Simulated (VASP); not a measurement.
## Sn with PBE + D3(BJ): from relaxation to properties

What structure and properties does PBE + D3(BJ) give Sn, and how near are they to the measured ones? The steps: relaxing cell and atoms (PBE + D3(BJ)), single point with fields (PBE + D3(BJ)), band structure (PBE + D3(BJ)), density of states (PBE + D3(BJ)), zone-centre phonons (PBE + D3(BJ)), independent-particle dielectric function (PBE + D3(BJ)) and electric field gradients (PBE + D3(BJ)). The start is a cell from a database of measured crystal structures.

Main program and level: VASP 6.6.1; PBE with D3(BJ); plane waves and PAW (Sn_d).

Experimental background.

“Diffuse scattering in metallic tin polymorphs” (2013, arxiv:1310.3080) quotes from earlier work for Sn, beta-Sn, body-centred tetragonal (literature value for beta-tin): lattice constant c (along c, experimental column) 3.182 Å.

Most raw output is cut from this account.

The database entry behind the starting cell differs from later determinations by our own check (about 0.15 % long, nanocrystals), so it need not match the best structure at ambient conditions.

### Step 1. Set-up

Before any relaxation, the start is as follows. It takes space group I4_1/amd (No. 141, tetragonal). The conventional cell has a = 5.839 Å, b = 5.839 Å, c = 3.188 Å, α = 90.00°, β = 90.00°, γ = 90.00°. Sn has 6 Sn at 3.03 to 3.19 Å nearest.

### Step 2. Relaxing cell and atoms (PBE + D3(BJ))

Properties are meant for the cell that this level of theory prefers, so cell and atoms are relaxed first (ISIF = 3) until forces and stress are small; EDIFFG sets the threshold. PBE, the usual starting point, adds the gradient of the density. A dispersion term adds the long-range attraction that semilocal functionals lack. D3 with Becke-Johnson damping keeps a finite attraction at short range.

Input file INCAR:

```
SYSTEM = Sn
PREC = Accurate
ENCUT = 400
EDIFF = 1E-06
NELM = 100
ISMEAR = 1
SIGMA = 0.2
LREAL = .FALSE.
ALGO = Normal
GGA = PE
IVDW = 12
NBANDS = 20
LORBIT = 11
LWAVE = .FALSE.
LCHARG = .FALSE.
KPAR = 2
IBRION = 2
NSW = 60
ISIF = 3
EDIFFG = -0.01
```

Input file POSCAR:

```
Sn
1.0
   -2.9196440750      2.9196440750      1.5938000000
    2.9196440750     -2.9196440750      1.5938000000
    2.9196440750      2.9196440750     -1.5938000000
Sn
2
Direct
    0.0000000000      0.0000000000      0.0000000000
    0.7500000000      0.2500000000      0.5000000000
```

Input file KPOINTS:

```
Automatic mesh
0
Gamma
8 8 8
0 0 0
```

Potentials, in the order of the species: Sn_d (PBE family, release 64).

Command:

```sh
> mpirun -np 2 vasp_std
```

It took 24 s on 2 MPI ranks of Intel Xeon 6975P-C (Granite Rapids), shared host; peak memory 0.36 GiB.

The k-mesh is coarse for a metal. Dispersion corrections of this kind ignore metallic screening and tend to overbind metals. The run keeps the 16 symmetry operations of its start, so it cannot find a distortion of lower symmetry.

Relaxation path:

```
step  energy less that of the first step (eV)  largest force (eV/Å)  pressure (GPa)  volume (Å³)
   1                                   0.0000                0.0000            0.02        54.34
   2                                  -0.0028                0.0000            0.02        54.36
   3                                  -0.0038                0.0000            0.03        54.37
   4                                  -0.0039                0.0000            0.04        54.38
```

```
conventional cell, symmetrised  before  after  change
                         a (Å)   5.839  5.797  -0.7 %
                         b (Å)   5.839  5.797  -0.7 %
                         c (Å)   3.188  3.236  +1.5 %
              volume (Å³/atom)   27.17  27.19  +0.1 %
```

The relaxed structure:

```xyz
2
Lattice="-2.8984 2.8984 1.6181 2.8984 -2.8984 1.6181 2.8984 2.8984 -1.6181" Properties=species:S:1:pos:R:3 pbc="T T T"
Sn    0.0000    0.0000    0.0000
Sn    0.0000    2.8984    0.8091
```

This step gave:

```
electrons                       : 28
bands                           : 20
irreducible k-points            : 59
symmetry operations             : 16
free energy (TOTEN)             : -8.360 eV
energy at zero smearing         : -8.361 eV
Fermi energy                    : 7.916 eV
pressure                        : 0.04116 GPa
metallic                        : yes
SCF cycles over all ionic steps : 28
```

It ends with forces that vanish by symmetry and a pressure of 0.04 GPa. The volume lies +0.1 % from that of the database's start.

### Step 3. Single point with fields (PBE + D3(BJ))

The relaxed cell gets a fresh self-consistent run, on a basis set for its own volume, to fix the density and to check the remaining stress.

Changes to INCAR since step 2:

```diff
@@ -14,7 +14,5 @@
 LWAVE = .FALSE.
-LCHARG = .FALSE.
-KPAR = 2
-IBRION = 2
-NSW = 60
-ISIF = 3
-EDIFFG = -0.01
+LCHARG = .TRUE.
+ISIF = 2
+LELF = .TRUE.
+LVHAR = .TRUE.
```

Input file POSCAR:

```
Sn
1.0
   -2.8984441621      2.8984441621      1.6181218377
    2.8984441621     -2.8984441621      1.6181218377
    2.8984441621      2.8984441621     -1.6181218377
Sn
2
Direct
    0.0000000000      0.0000000000      0.0000000000
    0.7500000000      0.2500000000      0.5000000000
```

KPOINTS is that of step 2.

Command:

```sh
> mpirun -np 2 vasp_std
```

It took 9.4 s on 2 MPI ranks; peak memory 0.29 GiB.

This step gave:

```yaml
scf_cycles: 10
pressure: 0.01780 GPa
```

Valence electrons inside each PAW sphere by angular momentum. Sphere charges, by row:

```
atom  s (e)  p (e)  d (e)  tot (e)
 Sn1  1.234  1.018  9.975    12.23
 Sn2  1.234  1.018  9.975    12.23
```

ELF in the ac plane of the conventional cell at fractional y = 0.000, with atoms of Sn within 0.2 Å of it. It is the smooth field of the valence electrons, not physical close to the nuclei.

Ten even steps from '0' (0.12) to '9' (0.51), each cell a mean:
```
0278987325899850
5779984011789876
7677775002777767
7653467556654467
6642145676521356
7753235676422467
2576556666656663
2177977777788740
```
Columns run along a (5.8 Å), rows up along c (3.2 Å), edges of the conventional cell, whose origin can differ from the input's. Atoms in or near the plane, at fractional coordinates: Sn at (0.00, 0.00), Sn at (0.50, 0.75).

Valence density in the ac plane of the conventional cell at fractional y = 0.000, with atoms of Sn within 0.2 Å of it. It is the smooth field of the valence electrons, not physical close to the nuclei.

Ten even steps from '0' (0 e/Å³) to '9' (10 e/Å³), each cell a mean:
```
8400001342000026
2100003895100002
0000002684000000
0000000221000000
0000000000000000
0000000000000000
4200000000000013
9510000000000038
```
Columns run along a (5.8 Å), rows up along c (3.2 Å), edges of the conventional cell, whose origin can differ from the input's. Atoms in or near the plane, at fractional coordinates: Sn at (0.00, 0.00), Sn at (0.50, 0.75).

Electrostatic potential energy in the ac plane of the conventional cell at fractional y = 0.000, with atoms of Sn within 0.2 Å of it. With pseudopotentials it is smooth inside the atoms' cores, unlike the true potential.

Ten even steps from '_' (-99 eV) to '@' (2 eV), each cell a mean:
```
__::**@@@@%%++::::==##@@@@%%==__
==**%%@@@@##--____..**@@@@@@##==
%%@@@@@@@@%%==____::**@@@@@@@@%%
@@@@@@@@@@@@##====++%%@@@@@@@@@@
@@@@@@@@@@@@@@%%%%@@@@@@@@@@@@@@
##%%@@@@@@@@@@@@@@@@@@@@@@@@%%##
::==##@@@@@@@@@@@@@@@@@@@@%%++::
__..**@@@@@@%%####%%@@@@@@##--__
```
Columns run along a (5.8 Å; values clipped at the 3rd and 97th percentile), rows up along c (3.2 Å), edges of the conventional cell, whose origin can differ from the input's. Atoms in or near the plane, at fractional coordinates: Sn at (0.00, 0.00), Sn at (0.50, 0.75).

In this run the pressure is 0.02 GPa, small enough to go on.

### Step 4. Band structure (PBE + D3(BJ))

Levels along the symmetry lines show where the bands peak and cross; KPOINTS_OPT computes them in the converged potential.

Input file INCAR:

```
SYSTEM = Sn
PREC = Accurate
ENCUT = 400
EDIFF = 1E-06
NELM = 100
ISMEAR = 1
SIGMA = 0.2
LREAL = .FALSE.
ALGO = Normal
GGA = PE
IVDW = 12
NBANDS = 26
LORBIT = 11
LWAVE = .FALSE.
LCHARG = .FALSE.
KPAR = 2
```

POSCAR is that of step 3.

KPOINTS is that of step 3.

Input file KPOINTS_OPT:

```
Line mode
16
Line-mode
Reciprocal
  0.00000000   0.00000000   0.00000000 GAMMA
  0.00000000   0.00000000   0.50000000 X

  0.00000000   0.00000000   0.50000000 X
 -0.50000000   0.50000000   0.50000000 M

 -0.50000000   0.50000000   0.50000000 M
  0.00000000   0.00000000   0.00000000 GAMMA

  0.00000000   0.00000000   0.00000000 GAMMA
  0.32791706   0.32791706  -0.32791706 Z

  0.32791706   0.32791706  -0.32791706 Z
  0.25000000   0.25000000   0.25000000 P

  0.25000000   0.25000000   0.25000000 P
  0.00000000   0.50000000   0.00000000 N

  0.00000000   0.50000000   0.00000000 N
 -0.32791706   0.67208294   0.32791706 Z1

 -0.32791706   0.67208294   0.32791706 Z1
 -0.50000000   0.50000000   0.50000000 M

  0.00000000   0.00000000   0.50000000 X
  0.25000000   0.25000000   0.25000000 P
```

Command:

```sh
> mpirun -np 2 vasp_std
```

Elapsed: 30 s, on 2 MPI ranks; peak memory 0.43 GiB.

Spin-orbit coupling is off here; with elements this heavy it splits and shifts levels by tenths of an eV or more.

This step gave:

| Item | Value |
| --- | --- |
| bands | 26 |
| pressure | 0.02327 GPa |

Electronic bands along the path, in eV, zero at the Fermi level; # counts the bands kept:

```
          point      #1     #2     #3     #4     #5    #6    #7    #8
              Γ  -11.08  -3.35  -1.85  -1.85   3.10  6.45  6.45  6.51
0.47 of the way  -10.58  -5.85  -1.26  -0.19   3.85  4.54  5.29  6.08
              X   -8.80  -8.80   0.74   0.74   1.81  1.81  5.68  5.68
0.47 of the way   -8.34  -8.34  -2.49  -2.49   4.95  4.95  6.06  6.06
              M   -7.40  -7.40  -4.74  -4.74   4.63  4.63  9.73  9.73
0.47 of the way   -9.78  -6.42  -3.79  -0.32   3.92  5.36  5.46  7.26
              Γ  -11.08  -3.35  -1.85  -1.85   3.10  6.45  6.45  6.51
0.53 of the way   -9.30  -2.17  -0.71  -0.71  -0.38  0.01  3.23  3.23
              Z   -6.56  -5.56  -3.01  -3.01  -2.94  3.31  5.67  5.67
0.53 of the way   -6.68  -5.68  -3.94  -1.04   0.23  0.61  4.87  4.98
              P   -6.07  -6.07  -3.49  -3.49   3.68  3.68  4.03  4.03
0.47 of the way   -6.75  -5.47  -3.57  -2.48   1.13  3.22  3.61  4.52
              N   -7.04  -5.44  -2.24  -1.58  -1.21  2.25  2.92  4.78
0.47 of the way   -6.84  -5.32  -3.35  -1.94  -0.35  0.84  3.46  5.81
             Z1   -6.56  -5.56  -3.01  -3.01  -2.94  3.31  5.67  5.67
0.47 of the way   -7.10  -6.83  -4.23  -4.23   0.01  6.51  8.51  8.51
              M   -7.40  -7.40  -4.74  -4.74   4.63  4.63  9.73  9.73
      jump to X   -8.80  -8.80   0.74   0.74   1.81  1.81  5.68  5.68
0.47 of the way   -8.02  -8.02   0.13   0.13   2.38  2.38  2.62  2.62
              P   -6.07  -6.07  -3.49  -3.49   3.68  3.68  4.03  4.03
```

There is no gap at this level.

### Step 5. Density of states (PBE + D3(BJ))

Here the states are counted by energy and projected on the atoms. The mesh is finer than in the run before.

Changes to INCAR since step 4:

```diff
@@ -5,3 +5,3 @@
 NELM = 100
-ISMEAR = 1
+ISMEAR = -5
 SIGMA = 0.2
@@ -16 +16,2 @@
 KPAR = 2
+NEDOS = 2001
```

POSCAR is that of step 4.

Input file KPOINTS:

```
Automatic mesh
0
Gamma
12 12 12
0 0 0
```

Command:

```sh
> mpirun -np 2 vasp_std
```

It took 34 s on 2 MPI ranks; peak memory 0.52 GiB.

With tetrahedra the forces and stress of a metal are not exact derivatives of the energy.

Numbers from this step:

| Property | Result |
| --- | --- |
| SCF cycles | 12 |
| irreducible k-points | 163 |
| free energy (TOTEN) | -8.366 eV |
| Fermi energy | 7.962 eV |
| pressure | 0.01162 GPa |
| DOS at the Fermi level | 0.9274 states/eV/cell |

The density of states has structure finer than the step of the table below, so its rows give means over 0.5 eV, whole bins alone (the curve runs from -12.0 to 7.38 eV). Peaks (eV: height): total -7.15: 1.20, -1.39: 1.51, 2.56: 1.28, 4.37: 1.72; Sn p -1.39: 0.694, 2.56: 0.511, 4.37: 0.707; Sn s -7.15: 0.704, -5.41: 0.401; Sn d 4.37: 0.139.

States under -12.0 eV and over 7.4 eV are left out. The density of states by energy, zero at the Fermi level; means over each step; values in states/eV/cell:

```
energy (eV)   total     Sn p    Sn s     Sn d
      -11.5       0        0       0        0
      -11.0  0.0948   9.1e-4  0.0522        0
      -10.5   0.272  0.00620   0.148   3.6e-5
      -10.0   0.375   0.0141   0.200   6.0e-4
       -9.5   0.460   0.0233   0.243  0.00136
       -9.0   0.554   0.0339   0.292  0.00264
       -8.5   0.605   0.0414   0.321  0.00409
       -8.0   0.720   0.0512   0.390  0.00668
       -7.5   0.935   0.0610   0.530   0.0121
       -7.0    1.09   0.0685   0.643   0.0158
       -6.5   0.554   0.0500   0.310  0.00734
       -6.0   0.552   0.0581   0.305  0.00697
       -5.5   0.666   0.0852   0.355  0.00790
       -5.0   0.458   0.0630   0.243  0.00536
       -4.5   0.389   0.0808   0.162  0.00418
       -4.0   0.466    0.136   0.123  0.00579
       -3.5   0.922    0.335   0.118   0.0141
       -3.0   0.936    0.353   0.107   0.0177
       -2.5   0.913    0.369  0.0759   0.0205
       -2.0    1.07    0.464  0.0628   0.0258
       -1.5    1.40    0.640  0.0648   0.0360
       -1.0    1.12    0.507  0.0630   0.0349
       -0.5    1.01    0.442  0.0797   0.0377
        0.0   0.921    0.391  0.0885   0.0402
        0.5   0.986    0.403   0.114   0.0477
        1.0    1.00    0.399   0.126   0.0520
        1.5   0.849    0.339  0.0987   0.0476
        2.0    1.06    0.428   0.115   0.0627
        2.5    1.22    0.488   0.120   0.0763
        3.0    1.10    0.404  0.0766   0.0904
        3.5    1.30    0.463  0.0666    0.123
        4.0    1.58    0.607  0.0713    0.137
        4.5    1.61    0.669  0.0713    0.132
        5.0    1.41    0.603  0.0532    0.114
        5.5    1.38    0.614  0.0399    0.104
        6.0    1.16    0.515  0.0265   0.0937
        6.5    1.08    0.380  0.0197    0.136
        7.0   0.998    0.263  0.0218    0.162
```

The finer mesh and the other smearing move the Fermi level by +0.05 eV from the 8×8×8 run, a small shift, which tests the Fermi level alone. Of the states within 0.3 eV of the Fermi level, the largest shares in the PAW spheres are Sn p 42 % and Sn s 10 %. The rest lies in smaller channels or between the spheres.

### Step 6. Zone-centre phonons (PBE + D3(BJ))

Zone-centre modes test whether the atoms sit at a minimum within this cell. IBRION = 6 takes the force constants from differences of forces between displaced cells, so the forces must be tight.

Input file INCAR:

```
SYSTEM = Sn
PREC = Accurate
ENCUT = 400
EDIFF = 1E-08
NELM = 100
ISMEAR = 1
SIGMA = 0.2
LREAL = .FALSE.
ALGO = Normal
GGA = PE
IVDW = 12
NBANDS = 20
LORBIT = 11
LWAVE = .FALSE.
LCHARG = .FALSE.
KPAR = 2
IBRION = 6
NFREE = 2
POTIM = 0.015
ISIF = 2
NSW = 1
```

POSCAR is that of step 5.

Input file KPOINTS:

```
Automatic mesh
0
Gamma
14 14 14
0 0 0
```

Command:

```sh
> mpirun -np 2 vasp_std
```

It took 4.9 min on 2 MPI ranks; peak memory 1.5 GiB; 9.8 min of CPU time.

The last energy, forces, stress and levels in OUTCAR belong to the last displaced cell, not to the cell of POSCAR.

Numbers from this step:

```
bands                     : 20
irreducible k-points      : 244
pressure of the cell      : 0.03582 GPa
largest force of the cell : 0 eV/Å
```

Modes at Γ:

```
mode  frequency (cm⁻¹)  symmetry
   1               0.0  acoustic
   2               0.0  acoustic
   3               0.0  acoustic
   4              48.1        Bg
   5             137.8        Eg
   6             137.8        Eg
```

Displacements in mode 4 (48.1 cm⁻¹), the largest set to 1:
```
Sn1  0.00  0.00 -1.00
Sn2  0.00  0.00  1.00
```

Displacements in mode 6 (137.8 cm⁻¹), the largest set to 1:
```
Sn1  0.00 -1.00  0.00
Sn2  0.00  1.00  0.00
```

The three acoustic modes come out at zero, and all others are real. By the characters of their eigenvectors the optical modes sort into (cm⁻¹) Raman active: Bg 48, Eg 138. B labels carry no number here, since it depends on the setting of the axes. With a centre of inversion no mode is active in both.

### Step 7. Independent-particle dielectric function (PBE + D3(BJ))

LOPTICS sums transitions from filled to empty bands. NBANDS is raised for it.

Input file INCAR:

```
SYSTEM = Sn
PREC = Accurate
ENCUT = 400
EDIFF = 1E-06
NELM = 100
ISMEAR = 1
SIGMA = 0.2
LREAL = .FALSE.
ALGO = Normal
GGA = PE
IVDW = 12
NBANDS = 30
LORBIT = 11
LWAVE = .FALSE.
LCHARG = .FALSE.
KPAR = 2
LOPTICS = .TRUE.
NEDOS = 1500
CSHIFT = 0.1
```

POSCAR is that of step 6.

Input file KPOINTS:

```
Automatic mesh
0
Gamma
12 12 12
0 0 0
```

Command:

```sh
> mpirun -np 2 vasp_std
```

It took 38 s on 2 MPI ranks; peak memory 0.86 GiB; 74 s of CPU time.

These are independent-particle spectra without excitons or local fields, and fine structure depends on the mesh and on CSHIFT. The intraband (Drude) part is not in this spectrum.

Numbers from this step:

```yaml
scf_cycles: 11
bands: 30
irreducible_k_points: 163
free_energy_toten: -8.367 eV
energy_at_zero_smearing: -8.367 eV
fermi_energy: 7.974 eV
pressure: 0.03269 GPa
```

(Part 1 of 2 ends here.)

[Lines on the potential files, build, host, timing and source positions are cut from VASP's logs without a mark.]

[Logs are printed without paths, hosts, clocks, repeated set-up lines and the standing remarks that a program may print on its own settings, such as how far it seeks lower states.]

[Hosts, paths, dates, database ids (printed as entryN), source tags and the programs' standing remarks are cut or masked in the printed files.]

[A measured line is paired with the nearest computed mode of its activity, which favours agreement.]

[In band tables of VASP the shares of atoms and orbitals are scaled to a sum of 1 inside the atoms' spheres.]
